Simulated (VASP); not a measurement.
# A VASP study of Sr2CuO3 (PBEsol): structure first, properties next, part 4 of 4

What structure and properties does PBEsol give Sr2CuO3, and how near are they to the measured ones? Left out of this account: 7 further runs (self-consistent run: a volume scan without its fit; self-consistent run: a spoilt try). The start is a cell from a database of measured crystal structures.

VASP 6.6.1; PBEsol, no spin polarisation; plane waves and PAW (Sr_sv, Cu, O).

Still holding for the runs below: This run has no spin polarisation, although Cu can carry a moment. Its electron count is odd, so without a moment it is a metal by construction. Oxides and halides of Cu are often magnetic insulators, and a metal at this level, without U or exact exchange, may be an artefact.

So far. Step 4 (Bands along the symmetry lines (PBEsol)): Of the bands kept, 1 crosses the Fermi level on this path. The relaxed cell has a, b, c = 3.493, 3.916, 12.527 Å (conventional setting).

### 5. Density of states (PBEsol) (continued)

The density of states has structure finer than the step of the table below, so its rows give means over 1 eV, whole bins alone (the curve runs from -12.0 to 6.70 eV). Peaks (eV: height): total -4.9: 15.0, -3.7: 16.1, -2.0: 13.3, -1.4: 12.4; O p -4.9: 5.42, -3.7: 4.09, -2.0: 5.99, -1.4: 5.19; Cu d -4.9: 5.45, -3.7: 8.27, -3.3: 4.42, -1.4: 4.76; Sr d 4.4: 1.04, 5.1: 1.24, 6.4: 1.75, 6.6: 1.88; Cu p -4.7: 0.229, -3.5: 0.389, 2.8: 0.104, 6.4: 0.0594.

States under -12.0 eV and over 6.7 eV are left out. The density of states by energy, zero at the Fermi level; means over each step; 7 of 8 lines; values in states/eV/cell:

```
energy (eV)  total     O p    Cu d     Sr d     Cu p     Sr p     Cu s
         -8      0       0       0        0        0        0        0
         -7  0.214  0.0845  0.0387  0.00235   7.1e-4  0.00154   0.0327
         -6   1.36   0.569   0.270  0.00988   0.0280  0.00594    0.162
         -5   4.28    1.62    1.29   0.0641    0.103   0.0573   0.0971
         -4   5.28    1.66    2.05   0.0909   0.0711   0.0997   0.0125
         -3   6.10    2.10    2.10    0.141    0.119   0.0986   0.0543
         -2   7.83    3.41    2.39    0.170   0.0272    0.115   0.0323
         -1   2.12   0.773   0.912   0.0248  0.00984   0.0269   0.0272
          0  0.759   0.260   0.362  0.00963   0.0144  0.00554  0.00336
          1  0.718   0.241   0.285   0.0253   0.0159  0.00508  0.00283
          2  0.605  0.0708  0.0495   0.0828   0.0455  0.00499   0.0141
          3   1.22   0.198  0.0969    0.163   0.0721   0.0167   0.0317
          4   1.52   0.166  0.0481    0.447   0.0134   0.0256   0.0142
          5   3.26   0.383  0.0335    0.922   0.0272    0.106   0.0271
          6   2.81   0.170  0.0305     1.14   0.0261   0.0522   0.0748
```

The finer mesh and the other smearing move the Fermi level by +0.12 eV from the 9×9×9 run, one measure of the sampling error in the zero of the bands above. Of the states within 0.3 eV of the Fermi level, the largest shares in the PAW spheres are Cu d 48 % and O p 34 %. The rest lies in smaller channels or between the spheres.

### 6. Vibrations at Γ (PBEsol)

Zone-centre modes test whether the atoms sit at a minimum within this cell. IBRION = 8 takes the force constants from linear response, which needs tightly converged orbitals.

Input file INCAR:

```
SYSTEM = Sr2CuO3
PREC = Accurate
ENCUT = 520
EDIFF = 1E-08
NELM = 100
ISMEAR = 1
SIGMA = 0.2
LREAL = .FALSE.
ALGO = Normal
GGA = PS
NBANDS = 30
LORBIT = 11
LWAVE = .FALSE.
LCHARG = .FALSE.
KPAR = 4
IBRION = 8
ISIF = 2
```

Input file POSCAR:

```
Sr2CuO3
1.0
   -1.7463273661      1.9581086673      6.2635920265
    1.7463273661     -1.9581086673      6.2635920265
    1.7463273661      1.9581086673     -6.2635920265
Sr Cu O
2 1 3
Direct
    0.1467921072      0.6467921072      0.5000000000
    0.8532078928      0.3532078928      0.5000000000
    0.5000000000      0.0000000000      0.5000000000
    0.3454725049      0.8454725049      0.5000000000
    0.6545274951      0.1545274951      0.5000000000
    0.0000000000      0.0000000000      0.0000000000
```

Input file KPOINTS:

```
Automatic mesh
0
Gamma
11 11 11
0 0 0
```

Potentials, in the order of the species: Sr_sv, Cu and O (PBE family, release 64).

On the command line:

```
mpirun -np 4 vasp_std
```

What it wrote:

```text
[... set-up lines as in an earlier step ...]
 entering main loop
       N       E                     dE             d eps       ncg     rms          rms(c)
DAV:   1     0.487480075651E+03    0.48748E+03   -0.23362E+04 12990   0.182E+03
DAV:   2     0.172228562748E+02   -0.47026E+03   -0.44061E+03 14418   0.455E+02
DAV:   3    -0.430219272438E+02   -0.60245E+02   -0.58494E+02 20060   0.153E+02
DAV:   4    -0.455867563392E+02   -0.25648E+01   -0.25428E+01 18838   0.291E+01
[...]
DAV:  13    -0.365154079765E+02   -0.39059E-04   -0.93358E-05 19222   0.605E-02    0.818E-01
DAV:  14    -0.365163066492E+02   -0.89867E-03   -0.37494E-03 19680   0.115E+00    0.763E-01
DAV:  15    -0.365363976319E+02   -0.20091E-01   -0.83334E-02 19672   0.301E+00    0.215E+00
 hard stop encountered!  aborting job ...
 -----------------------------------------------------------------------------
|                                                                             |
|           W    W    AA    RRRRR   N    N  II  N    N   GGGG   !!!           |
|           W    W   A  A   R    R  NN   N  II  NN   N  G    G  !!!           |
|           W    W  A    A  R    R  N N  N  II  N N  N  G       !!!           |
|           W WW W  AAAAAA  RRRRR   N  N N  II  N  N N  G  GGG   !            |
|           WW  WW  A    A  R   R   N   NN  II  N   NN  G    G                |
|           W    W  A    A  R    R  N    N  II  N    N   GGGG   !!!           |
|                                                                             |
|     The electronic self-consistency was not achieved in the given           |
|     number of steps (NELM). The forces and other quantities evaluated       |
|     might not be reliable so examine the results carefully. If you find     |
|     spurious results, we suggest increasing NELM, if you were close to      |
|     convergence or switching to a different ALGO or adjusting the           |
|     density mixing parameters otherwise.                                    |
|                                                                             |
 -----------------------------------------------------------------------------

 soft stop encountered!  aborting job ...
   1 F= -.36536398E+02 E0= -.36534739E+02  d E =-.497521E-02
 deleting file STOPCAR
```

Run time: 11 min. Hardware: 4 MPI ranks of AMD EPYC 7R43, shared host; peak memory 3 GiB.

The run was stopped at its time limit, by a STOPCAR file.

More ranks or a longer limit would be the way on.

### 7. What came out

| Property | Result |
| --- | --- |
| relaxed volume | 14.28 Å³/atom |
| relaxed conventional cell a, b, c | 3.493, 3.916, 12.527 Å |
| space group after relaxing, within 0.02 Å | Immm (No. 71) |
| band gap | none, a metal |
| DOS at the Fermi level | 0.745 states/eV/cell |

What this shows: With PBEsol, Sr2CuO3 relaxes to 14.28 Å³/atom in space group Immm (held by the symmetry of the run) and comes out as a metal. Against the listed cell the volume lies -0.9 % (a +0.2 %, b +0.1 %, c -1.3 %). Not obtained: vibrations at Γ (PBEsol), because the run hit its time limit. Bands along the symmetry lines (PBEsol): Of the bands kept, 1 crosses the Fermi level on this path. Spin-orbit coupling is left out; it would split some degenerate bands. A metal found without U or exact exchange in such a compound may be an artefact of the functional and of the small cell. Magnetism was not tested. With an odd electron count and no spin the cell is a metal by construction. No search among competing phases was made, and a listed structure need not be the one stable at ambient conditions. All values are for a static lattice at zero temperature.

Computed beside measured:

| quantity | measured | PBEsol |
| --- | --- | --- |
| lattice constant a (our axis c, matched by order of length) (Å) | 12.709 | 12.527 (-1.4 %) |
| lattice constant b (Å) | 3.914 | 3.916 (+0.1 %) |
| lattice constant c (our axis a, matched by order of length) (Å) | 3.499 | 3.493 (-0.2 %) |

Measured values from arxiv:1501.02334 (2015).

How well it matches: The lattice constant a is off by -1.4 %. The lattice constant b is off by +0.1 %. The lattice constant c is off by -0.2 %. The magnetic state of these runs (no moments) need not be that of the sample, so the match is not graded. For lattice constants the calculation has a static lattice, without zero-point motion or thermal expansion.

[Lines on the potential files, build, host, timing and source positions are cut from VASP's logs without a mark.]

[Logs are printed without paths, hosts, clocks, repeated set-up lines and the standing remarks that a program may print on its own settings, such as how far it seeks lower states.]

[Hosts, paths, dates, database ids (printed as entryN), source tags and the programs' standing remarks are cut or masked in the printed files.]

[A measured line is paired with the nearest computed mode of its activity, which favours agreement.]

[In band tables of VASP the shares of atoms and orbitals are scaled to a sum of 1 inside the atoms' spheres.]
